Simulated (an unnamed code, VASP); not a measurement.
# Cross-check of AlCo between VASP and the unnamed code

One calculation is typed for both programs; each brings its own data sets. How far apart do they land? The cell is taken from a series of runs on this material, whose earlier steps may have relaxed, scaled, displaced or heated it; both programs get it as it stands.

Main program and level: unnamed code; plane waves, with VASP 6.6.1 beside it; LDA.

### 1. Set-up

The structure is cubic, space group Pm-3m (No. 221). Conventional cell: a = 2.793 Å, b = 2.793 Å, c = 2.793 Å, α = 90.00°, β = 90.00°, γ = 90.00°. Nearest to Al lie 8 Co at 2.42 Å. Nearest to Co lie 8 Al at 2.42 Å. Farther neighbours are not listed.

As a file:

```cif
data_structure
_symmetry_space_group_name_H-M 'Pm-3m'
_symmetry_Int_Tables_number 221
_cell_length_a 2.7933
_cell_length_b 2.7933
_cell_length_c 2.7933
_cell_angle_alpha 90.000
_cell_angle_beta 90.000
_cell_angle_gamma 90.000
_cell_volume 21.80
loop_
_atom_site_label
_atom_site_type_symbol
_atom_site_symmetry_multiplicity
_atom_site_Wyckoff_symbol
_atom_site_fract_x
_atom_site_fract_y
_atom_site_fract_z
_atom_site_occupancy
Al1 Al 1 a 0.00000 0.00000 0.00000 1
Co1 Co 1 b 0.50000 0.50000 0.50000 1
```

### 2. The unnamed code: zone-centre phonons, LDA, pair 1

The unnamed code runs on its PAW soft_1 files.

Second derivatives magnify differences that forces hide, and they need a tight electronic threshold.

Input file input.yaml:

```yaml
crystal:
  lattice:
    - [2.7933341935, 0.0, 0.0]
    - [0.0, 2.7933341935, 0.0]
    - [0.0, 0.0, 2.7933341935]
  atoms:
    - { symbol: Al, position: [0.0, 0.0, 0.0] }
    - { symbol: Co, position: [0.5, 0.5, 0.5] }
kpoints:
  mp_grid: { grid: [16, 16, 16] }
hamiltonian:
  xc: lda
  pseudopotentials: { kind: paw, paw: { folder: soft_1 }, xc_functional: pbe }
scf:
  occupations: { method: methfessel_paxton, width: 0.2 }
output:
  eigenvalues: true
phonons:
  method: dfpt
```

The run is started by

```sh
$ dft run input.yaml --threads 4 --pin off --max-ram 10240MiB --backend cpu --events-out ev --progress --plain --runs-dir out
```

Numbers of over 12 decimals in the logs are rounded to 6 here.

What it wrote:

```text
Engine: dft, x86_64-unknown-linux-gnu
Pseudopotentials: kind: paw
Pseudopotential: Al, paw, valence charge 3, recommended cutoff 420 eV (normal), soft_1/Al.paw
Pseudopotential: Co, paw, valence charge 17, recommended cutoff 420 eV (normal), soft_1/Co.paw
Functional definition: SPW92
  exchange = slater_x
  correlation = pw_c
Crystal: 2 atoms, lattice volume = 21.796 Å³
Basis set: ecut = 420 eV, 437 PW (Γ), exchange–correlation on 40×40×40 points (8 copies of the dense FFT grid, shifted against one another)
Bands: 14, of which v1, the nominal top of the filled ones, is band 10 counted from 1 (9 counted from 0)
Symmetry: 48 space group operations
k-points: 405 of 4096 (irreducible under 8 space group operations, time reversal used)
Non-local potential: Al, projectors of the file, l = 0: 2, l = 1: 2, l = 2: 1
Non-local potential: Co, projectors of the file, l = 0: 3, l = 1: 2, l = 2: 3, l = 3: 1
PAW form: soft (Blöchl's): semilocal exchange-correlation on the pseudo side does not see the compensation charge
PAW frozen core: Al, regenerated for the run's functional, and the local potential with it (the file was generated under x = pbe(κ = 0.804, μ = 0.219515), c = pbe(β = 0.066725))
PAW frozen core: Co, regenerated for the run's functional, and the local potential with it (the file was generated under x = pbe(κ = 0.804, μ = 0.219515), c = pbe(β = 0.066725))
PAW one-centre angular grid: Al, 110 points (default); XC on 64 Gauss nodes
PAW one-centre angular grid: Co, 590 points (default); XC on 64 Gauss nodes
Initial density: superposition of atomic densities (chi_scale 0.1, normalization cell, long waves kept (reshape's long-wave potential 0.00 eV rms))
Initial wavefunctions: pseudopotential atomic-orbital guess
Functional: x = slater, c = lda
SCF iter   1: F=—  HF=-5577.249394 eV  |F-HF|=—  |Δ(HF+E_count)|=         —  Δρ=6.98e-2  dr2=9.39e-1  ethr=3.10e-3  ⟨swp⟩=4.1  Hψ=25925  notcnv=0
preconditioner: auto → none  [metal: Δε(μ)=0.008 eV  Ē_g=8.928 eV  σ=0.200 eV  W_gap=0.03  n_scr=6 (ndim 8)  ℏωp=27.6 eV  f_vac=0.000  D(μ)=0.88/eV (n_scr^D=6)  sad-step TF]
SCF iter   2: F=—  HF=-5577.210860 eV  |F-HF|=—  |Δ(HF+E_count)|=   3.85e-2  S|Δr|=    0.00e0  Δρ=7.81e-2  dr2=1.17e0  ethr=3.10e-3  ⟨swp⟩=1.0  Hψ=8913  notcnv=0
SCF iter   3: F=—  HF=-5577.009262 eV  |F-HF|=—  |Δ(HF+E_count)|=   2.02e-1  S|Δr|=    0.00e0  Δρ=1.42e-2  dr2=3.64e-2  ethr=3.10e-3  ⟨swp⟩=2.3  Hψ=8282  notcnv=0
SCF iter   4: F=—  HF=-5577.001218 eV  |F-HF|=—  |Δ(HF+E_count)|=   8.04e-3  S|Δr|=    0.00e0  Δρ=1.96e-3  dr2=5.84e-4  ethr=1.82e-4  ⟨swp⟩=1.1  Hψ=8686  notcnv=0  defer=10
SCF iter   5: F=—  HF=-5577.001093 eV  |F-HF|=—  |Δ(HF+E_count)|=   1.26e-4  S|Δr|=    0.00e0  Δρ=2.12e-4  dr2=4.68e-6  ethr=2.92e-6  ⟨swp⟩=2.3  Hψ=7653  notcnv=0  defer=10
SCF iter   6: F=—  HF=-5577.001083 eV  |F-HF|=—  |Δ(HF+E_count)|=   9.29e-6  S|Δr|=    0.00e0  Δρ=1.91e-5  dr2=4.42e-8  ethr=2.34e-8  ⟨swp⟩=2.0  Hψ=9621  notcnv=0  defer=10
SCF iter   7: F=—  HF=-5577.001083 eV  |F-HF|=—  |Δ(HF+E_count)|=   4.16e-7  S|Δr|=    0.00e0  Δρ=9.08e-7  dr2=1.44e-10  ethr=2.21e-10  ⟨swp⟩=2.4  Hψ=8584  notcnv=0  defer=10
SCF iter   8: F=-5577.001083 eV  HF=-5577.001083 eV  |F-HF|=4.55e-12  |Δ(HF+E_count)|=  8.46e-11  S|Δr|=    0.00e0  Δρ=1.04e-7  dr2=1.06e-12  ethr=1.00e-12  ⟨swp⟩=5.9  Hψ=25793  notcnv=0
SCF 1 converged in 8 iterations: F = -5577.001083 eV  dr2 = 1.06e-12
  greatest PAW one-centre occupation: 1.001 electrons in one spin orbital (limit 2), on the Co atom at site 1 (counted from 0), in its partial waves of l = 1
DFPT response loops at Γ: preconditioner auto → Kerker (q_TF=auto, 2.689 Å⁻¹) (partly filled bands, converged f_vac=0.000); β = 1.00, the filter's whole step (`scf.mixing.beta` (0.50) is not read by the response loops under this deck's `scf.mixing.preconditioner`; to damp them name `kerker` or `kerker_dos`, under which they read `scf.mixing.beta`, and type it under 1.00, their step now; both keys bind the ground state too); Broyden in place of MSR1
SCF converged after 8 iterations
Stability not checked: this state was not tested for a lower state beside it, because cold or Methfessel-Paxton smearing, or corrected tetrahedra, fill the levels in a way that the test cannot read (fill_not_monotonic; see scf.lower_state_search)
Free energy (F): -5577.001083 eV
Harris-Foulkes:  -5577.001083 eV  (|F-HF|=4.55e-12)
Internal energy: -5577.002897 eV  (E = F + TS)
E sigma→0 (E₀):  -5577.001537 eV
Entropy (-TS):   0.001814 eV (0.907 meV/atom)
Fermi energy:    15.207320 eV
--- Per-component energies (eV) ---
  E_band       = -268.502130
  E_kinetic    = 324.811152
  E_local      = -3423.365908  (includes V_loc(G=0)·N_el)
  E_nonlocal   = 453.763119
  E_hartree    = 1548.913326
  E_xc         = -132.476397
  E_vxc        = -152.308185  (∫ρ·V_xc dr)
  E_paw        = -1958.973860  (= ΣΔE_a)
  E_vpaw       = -569.228849  (= ΣTr[D̂ρ^β])
  E_aug_tail   = -0.000036  (compensation charges beyond the density's cutoff)
  E_ewald      = -2390.148264
  E_core_change = 0.473968  (= ΣΔE_core)
  E_smearing   = 0.001814  (= −TS)
  E_closure    = -0.000000  (closes the sum)
  Σ components = -5577.001083   (vs F -5577.001083, Δ=0.00e0)
--- Band table (eV; the first three rows and the last of 405) ---
  k-point 0: bands = [... 6 lower, 11.9135, 14.3175, 14.3175, 14.3175, 21.4273, 21.4273, 21.4273, 24.2205]
  k-point 1: bands = [... 6 lower, 11.9358, 14.2732, 14.2732, 14.3223, 20.6645, 21.5355, 21.5355, 24.2050]
  k-point 2: bands = [... 6 lower, 12.0001, 14.1518, 14.1518, 14.3360, 19.3056, 21.8494, 21.8494, 24.1589]
  k-point 404: bands = [... 6 lower, 10.9884, 14.9497, 14.9497, 17.5848, 17.5848, 17.5848, 19.7739, 20.9398]
--- Phonons (Γ-DFPT): 2 representative perturbations + reference, on 405 of 4096 k-points (Σ response iterations 6) ---
  k mesh reduced under 8 symmetry operations, with k and −k counted as one. Each operation leaves every solved perturbation unchanged. A smaller set is not used because it would not reduce the number of displacements times k-points to solve
  ASR residual: 6.698e-6 → 0.000e0 eV/Å²; symmetrization residual: 9.187e-7 eV/Å²
  ASR residual per site (eV/Å²): 6.10e-6 6.70e-6
  Γ frequencies (cm⁻¹): 0.00 0.00 0.00 345.87 345.87 345.87
  non-analytic LO–TO correction: not included (Born effective charges unavailable; polar crystals: no LO–TO splitting at Γ)
```

Run time: 34 s. Hardware: 4 threads of AMD EPYC (Zen 3), shared host; peak memory 0.67 GiB.

### 3. VASP: zone-centre phonons, LDA, pair 1

The same cell, functional (in two slightly different forms), mesh and smearing now go to VASP, with its own data sets.

Lines of VASP's logs that name or quote its potential files are left out.

Input file INCAR:

```
SYSTEM = AlCo
PREC = Accurate
ENCUT = 600
EDIFF = 1E-08
NELM = 120
ISMEAR = 1
SIGMA = 0.2
LREAL = .FALSE.
ALGO = Normal
GGA = CA
NBANDS = 12
LASPH = .TRUE.
LORBIT = 11
LWAVE = .FALSE.
LCHARG = .FALSE.
ISIF = 2
IBRION = 8
GGA_COMPAT = .FALSE.
KPAR = 2
```

Input file POSCAR:

```
AlCo
1.0
    2.7933341935      0.0000000000      0.0000000000
    0.0000000000      2.7933341935      0.0000000000
    0.0000000000      0.0000000000      2.7933341935
Al Co
1 1
Direct
    0.0000000000      0.0000000000      0.0000000000
    0.5000000000      0.5000000000      0.5000000000
```

Input file KPOINTS:

```
Automatic mesh
0
Gamma
16 16 16
0 0 0
```

PAW data sets: Al and Co (LDA family, release 64).

The run is started by

```sh
$ mpirun -np 2 vasp_std
```

What it wrote:

```text
[banner, memory and clock lines left out]
running    2 mpi-ranks, on    1 nodes
 distrk:  each k-point on    1 cores,    2 groups
 distr:  one band on    1 cores,    1 groups

 POSCAR found type information on POSCAR AlCo
 POSCAR found :  2 types and       2 ions
 LDA part: xc-table for (Slater(with rela. corr.)+CA(PZ))
 , standard interpolation
 POSCAR, INCAR and KPOINTS ok, starting setup
 FFT: planning ... GRIDC
 FFT: planning ... GRID_SOFT
 FFT: planning ... GRID
 WAVECAR not read
 entering main loop
       N       E                     dE             d eps       ncg     rms          rms(c)
DAV:   1     0.386418360693E+02    0.38642E+02   -0.59698E+03  4000   0.121E+03
DAV:   2    -0.136403487546E+02   -0.52282E+02   -0.48383E+02  4012   0.194E+02
DAV:   3    -0.153479745271E+02   -0.17076E+01   -0.16910E+01  4748   0.414E+01
DAV:   4    -0.153722325769E+02   -0.24258E-01   -0.24250E-01  4420   0.440E+00
DAV:   5    -0.153729487133E+02   -0.71614E-03   -0.71611E-03  4840   0.842E-01    0.128E+01
DAV:   6    -0.176082408867E+02   -0.22353E+01   -0.55679E+01  4412   0.105E+02    0.164E+01
DAV:   7    -0.137650179679E+02    0.38432E+01   -0.26259E+01  4428   0.673E+01    0.201E+00
DAV:   8    -0.137230467207E+02    0.41971E-01   -0.18807E-01  4384   0.356E+00    0.113E+00
DAV:   9    -0.137087434589E+02    0.14303E-01   -0.20278E-02  5400   0.181E+00    0.297E-01
DAV:  10    -0.137082413102E+02    0.50215E-03   -0.39410E-04  4476   0.163E-01    0.137E-01
DAV:  11    -0.137082259752E+02    0.15335E-04   -0.13961E-05  5176   0.312E-02    0.889E-03
DAV:  12    -0.137082249583E+02    0.10170E-05   -0.13595E-06  4936   0.117E-02    0.668E-03
DAV:  13    -0.137082249144E+02    0.43896E-07   -0.14721E-07  4484   0.327E-03    0.115E-03
DAV:  14    -0.137082249116E+02    0.27566E-08   -0.45560E-09  2588   0.791E-04
   1 F= -.13708225E+02 E0= -.13708811E+02  d E =0.175689E-02
 Linear response reoptimize wavefunctions to high precision
DAV:   1    -0.137082249115E+02    0.15473E-09   -0.14193E-09  3236   0.333E-04
DAV:   2    -0.137082249115E+02   -0.11141E-10   -0.17094E-10  2312   0.164E-04
 Linear response DOF=           2
 Linear response progress:
  Degree of freedom:   1/  2
       N       E                     dE             d eps       ncg     rms          rms(c)
RMM:   1    -0.606499680256E-02   -0.60650E-02    0.13823E-03 21318   0.651E-01
RMM:   2    -0.575171977903E-02    0.31328E-03   -0.49204E-05 14275   0.231E-01    0.622E-02
RMM:   3    -0.573081140983E-02    0.20908E-04   -0.12231E-04 15691   0.872E-02    0.303E-02
RMM:   4    -0.580282886546E-02   -0.72017E-04   -0.48298E-05 15668   0.519E-02    0.586E-03
RMM:   5    -0.580799643546E-02   -0.51676E-05   -0.37398E-06 16095   0.131E-02    0.218E-03
RMM:   6    -0.580871901912E-02   -0.72258E-06   -0.17785E-07 15102   0.382E-03    0.114E-03
RMM:   7    -0.580881098235E-02   -0.91963E-07   -0.27135E-08 14576   0.212E-03    0.574E-04
RMM:   8    -0.580895422109E-02   -0.14324E-06   -0.43687E-09 17199   0.632E-04    0.285E-04
RMM:   9    -0.580907461634E-02   -0.12040E-06   -0.26713E-10 17396   0.186E-04    0.111E-05
RMM:  10    -0.580906323261E-02    0.11384E-07   -0.29298E-10 17198   0.481E-05    0.204E-05
RMM:  11    -0.580906296877E-02    0.26384E-09   -0.13012E-10 17087   0.161E-05    0.231E-06
 first order change of Fermi-energy   0.38760E-04
 force on displaced ion       1 direction 1 :  -8.245   0.000  -0.000
 Linear response progress:
  Degree of freedom:   2/  2
       N       E                     dE             d eps       ncg     rms          rms(c)
RMM:   1    -0.169536125790E+00   -0.16954E+00   -0.10493E-01 14465   0.262E+00
RMM:   2    -0.169271842504E+00    0.26428E-03   -0.28571E-03 14559   0.561E-01    0.164E-01
RMM:   3    -0.169211912152E+00    0.59930E-04   -0.20017E-04 15337   0.117E-01    0.981E-02
RMM:   4    -0.169567675916E+00   -0.35576E-03   -0.19506E-04 16278   0.104E-01    0.742E-03
RMM:   5    -0.169545244148E+00    0.22432E-04   -0.58190E-06 16546   0.257E-02    0.634E-03
RMM:   6    -0.169536911430E+00    0.83327E-05   -0.64632E-07 14588   0.101E-02    0.379E-03
RMM:   7    -0.169512051200E+00    0.24860E-04   -0.13528E-07 16700   0.339E-03    0.229E-04
RMM:   8    -0.169510336548E+00    0.17147E-05   -0.50501E-09 17761   0.728E-04    0.790E-05
RMM:   9    -0.169510151353E+00    0.18520E-06   -0.14015E-09 17785   0.192E-04    0.283E-05
RMM:  10    -0.169510084233E+00    0.67120E-07   -0.49997E-12 17037   0.691E-05    0.131E-05
RMM:  11    -0.169510129830E+00   -0.45597E-07   -0.98209E-11 16537   0.378E-05    0.164E-06
RMM:  12    -0.169510128730E+00    0.11001E-08   -0.29900E-11 18273   0.183E-05    0.111E-06
 first order change of Fermi-energy   0.29706E-02
 force on displaced ion       2 direction 1 :  -8.254  -0.000   0.000
 Linear response finished
```

Parts of OUTCAR (step 3):

```text
ion  position               nearest neighbor table
   1  0.000  0.000  0.000-   2 2.42   2 2.42   2 2.42   2 2.42   2 2.42   2 2.42   2 2.42   2 2.42

  LATTYP: Found a simple cubic cell.
 ALAT       =     2.7933341935

 Subroutine GETGRP returns: Found 48 space group operations
 (whereof 48 operations were pure point group operations)

The static configuration has the point symmetry O_h .

 Found    165 irreducible k-points:

   k-points           NKPTS =    165   k-points in BZ     NKDIM =    165   number of bands    NBANDS=     12

   dimension x,y,z NGX =    24 NGY =   24 NGZ =   24
   dimension x,y,z NGXF=    48 NGYF=   48 NGZF=   48

   ENCUT  =  600.0 eV  44.10 Ry    6.64 a.u.   5.58  5.58  5.58*2*pi/ulx,y,z

   NELECT =      12.0000    total number of electrons

 k-points in reciprocal lattice and weights: Automatic mesh
   0.00000000  0.00000000  0.00000000       0.000
   0.06250000  0.00000000  0.00000000       0.001
   0.12500000  0.00000000  0.00000000       0.001
   0.18750000  0.00000000  0.00000000       0.001
   0.25000000  0.00000000  0.00000000       0.001
   0.31250000  0.00000000  0.00000000       0.001
   0.37500000  0.00000000  0.00000000       0.001
   0.43750000  0.00000000  0.00000000       0.001
   0.50000000  0.00000000  0.00000000       0.001
[...]
0.50000000  0.50000000  0.43750000       0.001
   0.50000000  0.50000000  0.50000000       0.000

 average (electrostatic) potential at core
       1 -66.6264       2 -76.9606

  Total        0.0463070      0.0463070      0.0463070      0.0000000      0.0000000     -0.0000000
  in kB        3.4039947      3.4039947      3.4039947      0.0000000      0.0000000     -0.0000000
  external PRESSURE =       3.4039947 kB  Pullay stress =       0.0000000 kB

  energy-cutoff  :      600.00
  volume of cell :       21.80
      direct lattice vectors                 reciprocal lattice vectors
     2.793334193  0.000000000  0.000000000     0.357995116  0.000000000  0.000000000
     0.000000000  2.793334193  0.000000000     0.000000000  0.357995116  0.000000000
     0.000000000  0.000000000  2.793334193     0.000000000  0.000000000  0.357995116

 POSITION                                       TOTAL-FORCE (eV/Angst)
 -----------------------------------------------------------------------------------
      0.00000      0.00000      0.00000         0.000000      0.000000      0.000000
      1.39667      1.39667      1.39667         0.000000      0.000000      0.000000
 -----------------------------------------------------------------------------------
    total drift:                                0.000000     -0.000000     -0.000000

 Eigenvectors and eigenvalues of the dynamical matrix
 ----------------------------------------------------

   1 f  =   10.436310 THz    65.573271 2PiTHz  348.117839 cm-1    43.161092 meV
             X         Y         Z           dx          dy          dz
      0.000000  0.000000  0.000000    -0.000000    0.828090    0.000000
      1.396667  1.396667  1.396667     0.000000   -0.560596    0.000000

   2 f  =   10.436310 THz    65.573271 2PiTHz  348.117839 cm-1    43.161092 meV
             X         Y         Z           dx          dy          dz
      0.000000  0.000000  0.000000     0.828090    0.000000    0.000000
      1.396667  1.396667  1.396667    -0.560596   -0.000000    0.000000

   3 f  =   10.436310 THz    65.573271 2PiTHz  348.117839 cm-1    43.161092 meV
             X         Y         Z           dx          dy          dz
      0.000000  0.000000  0.000000    -0.000000   -0.000000    0.828090
      1.396667  1.396667  1.396667     0.000000    0.000000   -0.560596

   4 f/i=    0.002484 THz     0.015607 2PiTHz    0.082855 cm-1     0.010273 meV
             X         Y         Z           dx          dy          dz
      0.000000  0.000000  0.000000     0.044240   -0.369142    0.419577
      1.396667  1.396667  1.396667     0.065350   -0.545281    0.619782

   5 f/i=    0.002484 THz     0.015607 2PiTHz    0.082855 cm-1     0.010273 meV
             X         Y         Z           dx          dy          dz
      0.000000  0.000000  0.000000    -0.279970    0.349623    0.337117
      1.396667  1.396667  1.396667    -0.413561    0.516450    0.497976

   6 f/i=    0.002484 THz     0.015607 2PiTHz    0.082855 cm-1     0.010273 meV
             X         Y         Z           dx          dy          dz
      0.000000  0.000000  0.000000     0.483660    0.236147    0.156764
      1.396667  1.396667  1.396667     0.714443    0.348827    0.231565

 ELASTIC MODULI CONTR FROM IONIC RELAXATION (kBar)
 Direction    XX          YY          ZZ          XY          YZ          ZX
 --------------------------------------------------------------------------------
 XX           0.0000      0.0000      0.0000      0.0000      0.0000      0.0000
 YY           0.0000      0.0000      0.0000      0.0000      0.0000      0.0000
 ZZ           0.0000      0.0000      0.0000      0.0000      0.0000      0.0000
 XY           0.0000      0.0000      0.0000      0.0000      0.0000      0.0000
 YZ           0.0000      0.0000      0.0000      0.0000      0.0000      0.0000
 ZX           0.0000      0.0000      0.0000      0.0000      0.0000      0.0000
 --------------------------------------------------------------------------------
```

This run has no spin polarisation, so a moment on Co, if there is one, isn't seen.

### 4. Comparison

Known differences besides the potentials themselves: the two LDA forms differ slightly; the data sets hold 20 valence electrons in the unnamed code (on its PAW soft_1 files) and 12 in VASP; the cutoff is 420 eV in the unnamed code and 600 eV in VASP; VASP's log shows a relativistic correction to its local exchange, the unnamed code's none. Total energies have different zeros and are not compared.

Compared:

```tsv
quantity	unnamed code	VASP	difference
optical mode 1 to 3 (cm⁻¹)	345.9	348.1	-0.65 %
```

Modes are paired by rising frequency, not by their patterns, so a pair may set unlike modes beside each other; they are those without the splitting of longitudinal modes.

(Part 1 of 2 ends here.)

[Lines on the potential files, build, host, timing and source positions are cut from VASP's logs without a mark.]

[Logs are printed without paths, hosts, clocks, repeated set-up lines and the standing remarks that a program may print on its own settings, such as how far it seeks lower states.]

[Hosts, paths, dates, database ids (printed as entryN), source tags and the programs' standing remarks are cut or masked in the printed files.]

[VASP runs that did not converge can be left out without a line of their own.]
